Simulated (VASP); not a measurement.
## ZnCr2S4 (Kalininite): magnetic orders

Wanted: the lowest of several collinear orders of ZnCr2S4 (Kalininite). The start is a cell from a database of measured crystal structures.

Method: PBE, DFT+U (Cr d 3.5 eV), spin-polarised, from parallel moments; plane waves and PAW (Zn, Cr_pv, S), in the first sound run; inputs show where later runs differ, in VASP 6.6.1.

### Step 1. The structure

It takes space group Fd-3m (No. 227, cubic). Conventional cell: a = 9.986 Å, b = 9.986 Å, c = 9.986 Å, α = 90.00°, β = 90.00°, γ = 90.00°. Nearest to Zn lie 4 S at 2.32 Å. Nearest to Cr lie 6 S at 2.41 Å. S has 1 Zn at 2.32 Å and 3 Cr at 2.41 Å nearest. Farther neighbours and most contacts between anions are not listed.

Coordinates:

```
Zn Cr S
1.0
     0.00000    4.99300    4.99300
     4.99300    0.00000    4.99300
     4.99300    4.99300    0.00000
Zn Cr S
2 4 8
Direct
  0.00000 0.00000 0.00000
  0.25000 0.25000 0.25000
  0.62500 0.62500 0.62500
  0.12500 0.62500 0.62500
  0.62500 0.62500 0.12500
  0.62500 0.12500 0.62500
  0.38420 0.38420 0.38420
  0.40260 0.86580 0.86580
  0.38420 0.38420 0.84740
  0.86580 0.40260 0.86580
  0.84740 0.38420 0.38420
  0.86580 0.86580 0.86580
  0.38420 0.84740 0.38420
  0.86580 0.86580 0.40260
```

### Step 2. Magnetic order, start order ferro

Each run starts from other signs of the moments at the same geometry and cutoff; gentle mixing helps it keep them. Any wave vector in a name is a fraction of the reciprocal vectors of the first cell as typed.

Input file INCAR:

```
SYSTEM = ZnCr2S4
PREC = Normal
ENCUT = 350
EDIFF = 1E-06
NELM = 150
ISMEAR = -1
SIGMA = 0.1
LREAL = .FALSE.
ALGO = Normal
GGA = PE
NBANDS = 77
ISPIN = 2
MAGMOM = 0 0 3 3 3 3 0 0 0 0 0 0 0 0
LDAU = .TRUE.
LDAUTYPE = 2
LDAUL = -1 2 -1
LDAUU = 0 3.5 0
LDAUJ = 0 0 0
LDAUPRINT = 1
LASPH = .TRUE.
LMAXMIX = 4
LORBIT = 11
LWAVE = .FALSE.
LCHARG = .TRUE.
KPAR = 4
AMIX = 0.2
BMIX = 1E-04
AMIX_MAG = 0.8
BMIX_MAG = 1E-04
```

Input file POSCAR:

```
ZnCr2S4
1.0
    0.0000000000      4.9930000000      4.9930000000
    4.9930000000      0.0000000000      4.9930000000
    4.9930000000      4.9930000000      0.0000000000
Zn Cr S
2 4 8
Direct
    0.0000000000      0.0000000000      0.0000000000
    0.2500000000      0.2500000000      0.2500000000
    0.6250000000      0.6250000000      0.6250000000
    0.1250000000      0.6250000000      0.6250000000
    0.6250000000      0.6250000000      0.1250000000
    0.6250000000      0.1250000000      0.6250000000
    0.3842000000      0.3842000000      0.3842000000
    0.4026000000      0.8658000000      0.8658000000
    0.3842000000      0.3842000000      0.8474000000
    0.8658000000      0.4026000000      0.8658000000
    0.8474000000      0.3842000000      0.3842000000
    0.8658000000      0.8658000000      0.8658000000
    0.3842000000      0.8474000000      0.3842000000
    0.8658000000      0.8658000000      0.4026000000
```

Input file KPOINTS:

```
Automatic mesh
0
Gamma
4 4 4
0 0 0
```

The projector-augmented-wave data sets are Zn, Cr_pv and S (PBE family, release 64).

Command:

```console
> mpirun -np 4 vasp_std
```

What it wrote:

```text
[banner, memory and clock lines left out]
running    4 mpi-ranks, on    1 nodes
 distrk:  each k-point on    1 cores,    4 groups
 distr:  one band on    1 cores,    1 groups

 POSCAR found type information on POSCAR ZnCrS
 POSCAR found :  3 types and      14 ions
 LDA part: xc-table for (Slater+PW92), standard interpolation
 POSCAR, INCAR and KPOINTS ok, starting setup
 FFT: planning ... GRIDC
 FFT: planning ... GRID_SOFT
 FFT: planning ... GRID
 WAVECAR not read
 entering main loop
       N       E                     dE             d eps       ncg     rms          rms(c)
DAV:   1     0.111429241490E+04    0.11143E+04   -0.47756E+04  2656   0.127E+03
DAV:   2     0.794450783336E+02   -0.10348E+04   -0.98428E+03  2480   0.391E+02
DAV:   3    -0.696790401440E+02   -0.14912E+03   -0.14191E+03  2969   0.144E+02
DAV:   4    -0.786498564425E+02   -0.89708E+01   -0.88684E+01  2939   0.348E+01
DAV:   5    -0.788823191707E+02   -0.23246E+00   -0.23189E+00  3152   0.587E+00    0.303E+01
DAV:   6    -0.748073455175E+02    0.40750E+01   -0.32271E+01  3391   0.353E+01    0.192E+01
DAV:   7    -0.752364609191E+02   -0.42912E+00   -0.43007E+00  3432   0.163E+01    0.152E+01
DAV:   8    -0.753486108903E+02   -0.11215E+00   -0.23408E+00  3286   0.750E+00    0.101E+01
DAV:   9    -0.754898946328E+02   -0.14128E+00   -0.98586E-01  3175   0.755E+00    0.343E+00
DAV:  10    -0.755021715881E+02   -0.12277E-01   -0.41080E-02  3048   0.205E+00    0.133E+00
DAV:  11    -0.754992515277E+02    0.29201E-02   -0.22849E-02  3275   0.139E+00    0.621E-01
DAV:  12    -0.754989352981E+02    0.31623E-03   -0.98522E-03  2920   0.409E-01    0.398E-01
DAV:  13    -0.754991423293E+02   -0.20703E-03   -0.14657E-03  3336   0.306E-01    0.196E-01
DAV:  14    -0.754993532574E+02   -0.21093E-03   -0.45194E-04  2968   0.736E-02    0.125E-01
DAV:  15    -0.754993861049E+02   -0.32847E-04   -0.20190E-04  3416   0.631E-02    0.619E-02
DAV:  16    -0.754994161226E+02   -0.30018E-04   -0.34730E-05  3104   0.349E-02    0.154E-02
DAV:  17    -0.754994167963E+02   -0.67375E-06   -0.56069E-06  2736   0.125E-02
   1 F= -.75499417E+02 E0= -.75498970E+02  d E =-.894272E-03  mag=    11.9995
```

The job ended after 59 s (4 MPI ranks of AMD EPYC 7R43, shared host; peak memory 1 GiB).

The logs omit lines about the potential files and the build; timing stands in the text.

OUTCAR, selected parts (step 2):

```text
ion  position               nearest neighbor table
   1  0.000  0.000  0.000-   8 2.32  10 2.32  12 2.32  14 2.32
   2  0.250  0.250  0.250-   7 2.32   9 2.32  11 2.32  13 2.32
   3  0.625  0.625  0.625-   8 2.41   9 2.41  10 2.41  11 2.41  13 2.41  14 2.41
   4  0.125  0.625  0.625-   9 2.41  14 2.41  10 2.41  12 2.41  13 2.41   7 2.41
   5  0.625  0.625  0.125-   8 2.41  10 2.41  11 2.41  13 2.41  12 2.41   7 2.41
   6  0.625  0.125  0.625-   9 2.41  14 2.41   7 2.41  11 2.41  12 2.41   8 2.41
   7  0.384  0.384  0.384-   2 2.32   4 2.41   5 2.41   6 2.41
   8  0.403  0.866  0.866-   1 2.32   5 2.41   3 2.41   6 2.41
   9  0.384  0.384  0.847-   2 2.32   4 2.41   6 2.41   3 2.41
  10  0.866  0.403  0.866-   1 2.32   5 2.41   4 2.41   3 2.41
  11  0.847  0.384  0.384-   2 2.32   5 2.41   3 2.41   6 2.41
  12  0.866  0.866  0.866-   1 2.32   4 2.41   5 2.41   6 2.41
  13  0.384  0.847  0.384-   2 2.32   5 2.41   4 2.41   3 2.41
  14  0.866  0.866  0.403-   1 2.32   4 2.41   6 2.41   3 2.41

  LATTYP: Found a face centered cubic cell.
 ALAT       =     9.9860000000

 Subroutine GETGRP returns: Found 48 space group operations
 (whereof 24 operations were pure point group operations)

The static configuration has the point symmetry T_d .
 The point group associated with its full space group is O_h .

 Found      8 irreducible k-points:

   k-points           NKPTS =      8   k-points in BZ     NKDIM =      8   number of bands    NBANDS=     77

   dimension x,y,z NGX =    32 NGY =   32 NGZ =   32
   dimension x,y,z NGXF=    64 NGYF=   64 NGZF=   64

   ENCUT  =  350.0 eV  25.72 Ry    5.07 a.u.  10.77 10.77 10.77*2*pi/ulx,y,z

   NELECT =     120.0000    total number of electrons

 k-points in reciprocal lattice and weights: Automatic mesh
   0.00000000  0.00000000  0.00000000       0.016
   0.25000000  0.00000000  0.00000000       0.125
   0.50000000  0.00000000  0.00000000       0.062
   0.25000000  0.25000000  0.00000000       0.094
   0.50000000  0.25000000  0.00000000       0.375
  -0.25000000  0.25000000  0.00000000       0.188
   0.50000000  0.50000000  0.00000000       0.047
  -0.25000000  0.50000000  0.25000000       0.094

atom =   3  type =  2  l = 2

 onsite density matrix

spin component  1

  0.9138 -0.0034 -0.0148 -0.0034  0.0000
 -0.0034  0.9138  0.0074 -0.0034 -0.0128
 -0.0148  0.0074  0.3966  0.0074 -0.0000
 -0.0034 -0.0034  0.0074  0.9138  0.0128
  0.0000 -0.0128 -0.0000  0.0128  0.3966

spin component  2

  0.0316 -0.0005 -0.0009 -0.0005  0.0000
 -0.0005  0.0316  0.0004 -0.0005 -0.0007
 -0.0009  0.0004  0.2037  0.0004 -0.0000
 -0.0005 -0.0005  0.0004  0.0316  0.0007
  0.0000 -0.0007 -0.0000  0.0007  0.2037

 occupancies and eigenvectors

  o =  0.0305  v =  0.0000  0.0000  0.0000  0.0000  0.0000 -0.5774 -0.5774  0.0000 -0.5774 -0.0000      0.0000  0.0000  0.0000  0.0000  0.0000  0.0000  0.0000  0.0000  0.0000  0.0000
  o =  0.0321  v =  0.0000  0.0000  0.0000  0.0000  0.0000 -0.6886  0.7243 -0.0051 -0.0357  0.0033      0.0000  0.0000  0.0000  0.0000  0.0000  0.0000  0.0000  0.0000  0.0000  0.0000
  o =  0.0321  v =  0.0000  0.0000  0.0000  0.0000  0.0000  0.4388  0.3769  0.0033 -0.8157  0.0051      0.0000  0.0000  0.0000  0.0000  0.0000  0.0000  0.0000  0.0000  0.0000  0.0000
  o =  0.2037  v =  0.0000  0.0000  0.0000  0.0000  0.0000 -0.0050  0.0021  0.9957  0.0029  0.0921      0.0000  0.0000  0.0000  0.0000  0.0000  0.0000  0.0000  0.0000  0.0000  0.0000
  o =  0.2037  v =  0.0000  0.0000  0.0000  0.0000  0.0000  0.0005 -0.0045 -0.0921  0.0041  0.9957      0.0000  0.0000  0.0000  0.0000  0.0000  0.0000  0.0000  0.0000  0.0000  0.0000
  o =  0.3959  v =  0.0035  0.0226  0.1229 -0.0261  0.9918  0.0000  0.0000  0.0000  0.0000  0.0000      0.0000  0.0000  0.0000  0.0000  0.0000  0.0000  0.0000  0.0000  0.0000  0.0000
  o =  0.3959  v = -0.0281  0.0171 -0.9918  0.0110  0.1229  0.0000  0.0000  0.0000  0.0000  0.0000      0.0000  0.0000  0.0000  0.0000  0.0000  0.0000  0.0000  0.0000  0.0000  0.0000
  o =  0.9070  v =  0.5774  0.5774 -0.0000  0.5774  0.0000  0.0000  0.0000  0.0000  0.0000  0.0000      0.0000  0.0000  0.0000  0.0000  0.0000  0.0000  0.0000  0.0000  0.0000  0.0000
  o =  0.9178  v = -0.8034  0.2781  0.0341  0.5253  0.0061  0.0000  0.0000  0.0000  0.0000  0.0000      0.0000  0.0000  0.0000  0.0000  0.0000  0.0000  0.0000  0.0000  0.0000  0.0000
  o =  0.9178  v =  0.1427 -0.7671 -0.0061  0.6244  0.0341  0.0000  0.0000  0.0000  0.0000  0.0000      0.0000  0.0000  0.0000  0.0000  0.0000  0.0000  0.0000  0.0000  0.0000  0.0000

atom =   4  type =  2  l = 2

 onsite density matrix

spin component  1

  0.9138  0.0034  0.0148 -0.0034 -0.0000
  0.0034  0.9138  0.0074  0.0034 -0.0128
  0.0148  0.0074  0.3966 -0.0074 -0.0000
 -0.0034  0.0034 -0.0074  0.9138 -0.0128
 -0.0000 -0.0128 -0.0000 -0.0128  0.3966

spin component  2

  0.0316  0.0005  0.0009 -0.0005 -0.0000
  0.0005  0.0316  0.0004  0.0005 -0.0007
  0.0009  0.0004  0.2037 -0.0004  0.0000
 -0.0005  0.0005 -0.0004  0.0316 -0.0007
 -0.0000 -0.0007  0.0000 -0.0007  0.2037

 occupancies and eigenvectors

  o =  0.0305  v =  0.0000  0.0000  0.0000  0.0000  0.0000 -0.5774  0.5774  0.0000 -0.5774 -0.0000      0.0000  0.0000  0.0000  0.0000  0.0000  0.0000  0.0000  0.0000  0.0000  0.0000
  o =  0.0321  v =  0.0000  0.0000  0.0000  0.0000  0.0000 -0.8157 -0.3778  0.0061  0.4379  0.0003      0.0000  0.0000  0.0000  0.0000  0.0000  0.0000  0.0000  0.0000  0.0000  0.0000
  o =  0.0321  v =  0.0000  0.0000  0.0000  0.0000  0.0000  0.0347  0.7238 -0.0003  0.6891  0.0061      0.0000  0.0000  0.0000  0.0000  0.0000  0.0000  0.0000  0.0000  0.0000  0.0000
  o =  0.2037  v =  0.0000  0.0000  0.0000  0.0000  0.0000 -0.0047 -0.0037 -0.9523  0.0011  0.3050      0.0000  0.0000  0.0000  0.0000  0.0000  0.0000  0.0000  0.0000  0.0000  0.0000
  o =  0.2037  v =  0.0000  0.0000  0.0000  0.0000  0.0000  0.0015 -0.0033  0.3050 -0.0049  0.9523      0.0000  0.0000  0.0000  0.0000  0.0000  0.0000  0.0000  0.0000  0.0000  0.0000
  o =  0.3959  v =  0.0261  0.0035 -0.9210 -0.0226 -0.3879  0.0000  0.0000  0.0000  0.0000  0.0000      0.0000  0.0000  0.0000  0.0000  0.0000  0.0000  0.0000  0.0000  0.0000  0.0000
  o =  0.3959  v =  0.0110  0.0281 -0.3879  0.0171  0.9210  0.0000  0.0000  0.0000  0.0000  0.0000      0.0000  0.0000  0.0000  0.0000  0.0000  0.0000  0.0000  0.0000  0.0000  0.0000
  o =  0.9070  v =  0.5774 -0.5774 -0.0000  0.5774  0.0000  0.0000  0.0000  0.0000  0.0000  0.0000      0.0000  0.0000  0.0000  0.0000  0.0000  0.0000  0.0000  0.0000  0.0000  0.0000
[...]
o =  0.2037  v =  0.0000  0.0000  0.0000  0.0000  0.0000  0.0050 -0.0026  0.9994  0.0023 -0.0344      0.0000  0.0000  0.0000  0.0000  0.0000  0.0000  0.0000  0.0000  0.0000  0.0000
  o =  0.3959  v =  0.0043 -0.0264 -0.1527 -0.0221  0.9877  0.0000  0.0000  0.0000  0.0000  0.0000      0.0000  0.0000  0.0000  0.0000  0.0000  0.0000  0.0000  0.0000  0.0000  0.0000
  o =  0.3959  v =  0.0280 -0.0102 -0.9877  0.0177 -0.1527  0.0000  0.0000  0.0000  0.0000  0.0000      0.0000  0.0000  0.0000  0.0000  0.0000  0.0000  0.0000  0.0000  0.0000  0.0000
  o =  0.9070  v =  0.5774  0.5774  0.0000 -0.5774  0.0000  0.0000  0.0000  0.0000  0.0000  0.0000      0.0000  0.0000  0.0000  0.0000  0.0000  0.0000  0.0000  0.0000  0.0000  0.0000
  o =  0.9178  v = -0.8105  0.4871 -0.0344 -0.3235  0.0040  0.0000  0.0000  0.0000  0.0000  0.0000      0.0000  0.0000  0.0000  0.0000  0.0000  0.0000  0.0000  0.0000  0.0000  0.0000
  o =  0.9178  v = -0.0945 -0.6547 -0.0040 -0.7492 -0.0344  0.0000  0.0000  0.0000  0.0000  0.0000      0.0000  0.0000  0.0000  0.0000  0.0000  0.0000  0.0000  0.0000  0.0000  0.0000

 average (electrostatic) potential at core
       1 -34.0132       2 -34.0132       3 -71.4277       4 -71.4277       5 -71.4277
       6 -71.4277       7 -86.0435       8 -86.0435       9 -86.0435      10 -86.0435
      11 -86.0435      12 -86.0435      13 -86.0435      14 -86.0435

 E-fermi :   5.4367

 spin component 1
 k-point     1 :       0.0000    0.0000    0.0000
  band No.  band energies     occupation
    ...
     62       3.2521      1.00000
     63       3.2521      1.00000
     64       4.8199      0.99791
     65       4.8199      0.99791
     66       4.8199      0.99791
     67       7.4883      0.00000
     68       7.4883      0.00000
     69       7.4886      0.00000
     70       7.4969      0.00000
     71       7.4973      0.00000
    ...

 k-point     2 :       0.2500    0.0000    0.0000
  band No.  band energies     occupation
    ...
     62       3.4386      1.00000
     63       3.4387      1.00000
     64       4.0965      1.00000
     65       4.7388      0.99907
     66       4.7388      0.99907
     67       6.7918      0.00000
     68       7.0643      0.00000
     69       7.0644      0.00000
     70       7.2139      0.00000
     71       7.2141      0.00000
    ...

 k-point     3 :       0.5000    0.0000    0.0000
  band No.  band energies     occupation
    ...
     62       3.5884      1.00000
     63       3.9137      1.00000
     64       3.9138      1.00000
     65       4.4399      0.99995
     66       4.4400      0.99995
     67       6.5155      0.00002
     68       6.7877      0.00000
     69       6.7877      0.00000
     70       6.9406      0.00000
     71       6.9409      0.00000
    ...

 k-point     4 :       0.2500    0.2500    0.0000
  band No.  band energies     occupation
    ...
     62       3.4577      1.00000
     63       3.4577      1.00000
     64       3.9739      1.00000
     65       4.6906      0.99943
     66       4.6906      0.99943
     67       6.5350      0.00002
     68       6.7698      0.00000
     69       6.7698      0.00000
     70       6.8328      0.00000
     71       7.4288      0.00000
    ...

 k-point     5 :       0.5000    0.2500    0.0000
  band No.  band energies     occupation
    ...
     62       3.6223      1.00000
     63       3.7924      1.00000
     64       3.8502      1.00000
     65       4.3899      0.99997
     66       4.4545      0.99995
     67       6.3616      0.00010
     68       6.4710      0.00003
     69       6.4797      0.00003
     70       6.7843      0.00000
     71       6.9842      0.00000
    ...

 k-point     6 :      -0.2500    0.2500    0.0000
  band No.  band energies     occupation
    ...
     62       3.4850      1.00000
     63       3.6147      1.00000
     64       3.7620      1.00000
     65       4.4631      0.99994
     66       4.5718      0.99982
     67       6.6154      0.00001
     68       6.7453      0.00000
     69       6.8367      0.00000
     70       6.8772      0.00000
     71       6.9374      0.00000
    ...

  Total        6.4922590      6.4922590      6.4922590      0.0000000      0.0000000     -0.0000000
  in kB       41.7822409     41.7822409     41.7822409      0.0000000      0.0000000     -0.0000000
  external PRESSURE =      41.7822409 kB  Pullay stress =       0.0000000 kB

  energy-cutoff  :      350.00
  volume of cell :      248.95
      direct lattice vectors                 reciprocal lattice vectors
     0.000000000  4.993000000  4.993000000    -0.100140196  0.100140196  0.100140196
     4.993000000  0.000000000  4.993000000     0.100140196 -0.100140196  0.100140196
     4.993000000  4.993000000  0.000000000     0.100140196  0.100140196 -0.100140196

 POSITION                                       TOTAL-FORCE (eV/Angst)
 -----------------------------------------------------------------------------------
      0.00000      0.00000      0.00000        -0.000000     -0.000000     -0.000000
      2.49650      2.49650      2.49650        -0.000000     -0.000000     -0.000000
      6.24125      6.24125      6.24125        -0.000000     -0.000000     -0.000000
      6.24125      3.74475      3.74475        -0.000000     -0.000000     -0.000000
      3.74475      3.74475      6.24125        -0.000000     -0.000000     -0.000000
      3.74475      6.24125      3.74475        -0.000000     -0.000000     -0.000000
      3.83662      3.83662      3.83662        -0.067976     -0.067976     -0.067976
      8.64588      6.33312      6.33312         0.067976     -0.067976     -0.067976
      6.14938      6.14938      3.83662         0.067976      0.067976     -0.067976
      6.33312      8.64588      6.33312        -0.067976      0.067976     -0.067976
      3.83662      6.14938      6.14938        -0.067976      0.067976      0.067976
      8.64588      8.64588      8.64588         0.067976      0.067976      0.067976
      6.14938      3.83662      6.14938         0.067976     -0.067976      0.067976
      6.33312      6.33312      8.64588        -0.067976     -0.067976      0.067976
 -----------------------------------------------------------------------------------
    total drift:                                0.000000      0.000000      0.000000

  FREE ENERGIE OF THE ION-ELECTRON SYSTEM (eV)
  ---------------------------------------------------
  free  energy   TOTEN  =       -75.4994167963 eV

  energy  without entropy=      -75.4985225241  energy(sigma->0) =      -75.49896966

 total charge
# of ion       s       p       d       tot
------------------------------------------
    1        0.523   0.484   9.791  10.797
    2        0.523   0.484   9.791  10.797
    3        0.289   6.292   4.011  10.593
    4        0.289   6.292   4.011  10.593
    5        0.289   6.292   4.011  10.593
    6        0.289   6.292   4.011  10.593
    7        1.322   2.451   0.000   3.773
    8        1.322   2.451   0.000   3.773
    9        1.322   2.451   0.000   3.773
   10        1.322   2.451   0.000   3.773
   11        1.322   2.451   0.000   3.773
   12        1.322   2.451   0.000   3.773
   13        1.322   2.451   0.000   3.773
   14        1.322   2.451   0.000   3.773
--------------------------------------------------
tot         12.780  45.747  35.626  94.153

 magnetization (x)
# of ion       s       p       d       tot
------------------------------------------
    1        0.008   0.012  -0.006   0.015
    2        0.008   0.012  -0.006   0.015
    3        0.041   0.042   3.024   3.107
    4        0.041   0.042   3.024   3.107
    5        0.041   0.042   3.024   3.107
    6        0.041   0.042   3.024   3.107
    7       -0.008  -0.102   0.000  -0.110
    8       -0.008  -0.102   0.000  -0.110
    9       -0.008  -0.102   0.000  -0.110
   10       -0.008  -0.102   0.000  -0.110
   11       -0.008  -0.102   0.000  -0.110
   12       -0.008  -0.102   0.000  -0.110
   13       -0.008  -0.102   0.000  -0.110
   14       -0.008  -0.102   0.000  -0.110
--------------------------------------------------
tot          0.117  -0.622  12.084  11.579

[... 6 further parts left out ...]
```

The magnetic state follows from one typed start and may not be the lowest. The gap is read on the k-mesh alone, so it is an upper bound where the band edges lie off the mesh.

This step gave:

| Item | Value |
| --- | --- |
| electronic cycles | 17 |
| electrons | 120 |
| free energy (TOTEN) | -75.4994 eV |
| energy at zero smearing | -75.4990 eV |
| Fermi energy | 5.437 eV |
| moment of the cell, from the last line of the log | 12.00 μB |
| metallic | no |
| gap on the k-mesh | 1.003 eV |
| least direct gap on the k-mesh | 1.003 eV |

Spin moment in the PAW sphere by atom:

| atom | spin moment in the PAW sphere (μB) |
| --- | --- |
| Zn1 | 0.01 |
| Zn2 | 0.01 |
| Cr3 | 3.11 |
| Cr4 | 3.11 |
| Cr5 | 3.11 |
| Cr6 | 3.11 |
| S7 | -0.11 |
| S8 | -0.11 |
| S9 | -0.11 |
| S10 | -0.11 |
| S11 | -0.11 |
| S12 | -0.11 |
| S13 | -0.11 |
| S14 | -0.11 |

Force by atom:

```csv
atom,x (eV/Å),y (eV/Å),z (eV/Å),size
Zn1,0.000,0.000,0.000,0.000
Zn2,0.000,0.000,0.000,0.000
Cr3,0.000,0.000,0.000,0.000
Cr4,0.000,0.000,0.000,0.000
Cr5,0.000,0.000,0.000,0.000
Cr6,0.000,0.000,0.000,0.000
S7,-0.068,-0.068,-0.068,0.118
S8,0.068,-0.068,-0.068,0.118
S9,0.068,0.068,-0.068,0.118
S10,-0.068,0.068,-0.068,0.118
S11,-0.068,0.068,0.068,0.118
S12,0.068,0.068,0.068,0.118
S13,0.068,-0.068,0.068,0.118
S14,-0.068,-0.068,0.068,0.118
```

(Continued in part 2 of 3.)

[Lines on the potential files, build, host, timing and source positions are cut from VASP's logs without a mark.]

[Logs are printed without paths, hosts, clocks, repeated set-up lines and the standing remarks that a program may print on its own settings, such as how far it seeks lower states.]

[Hosts, paths, dates, database ids (printed as entryN), source tags and the programs' standing remarks are cut or masked in the printed files.]

[Runs that stopped without an error message from VASP are left out.]

[In band tables of VASP the shares of atoms and orbitals are scaled to a sum of 1 inside the atoms' spheres.]
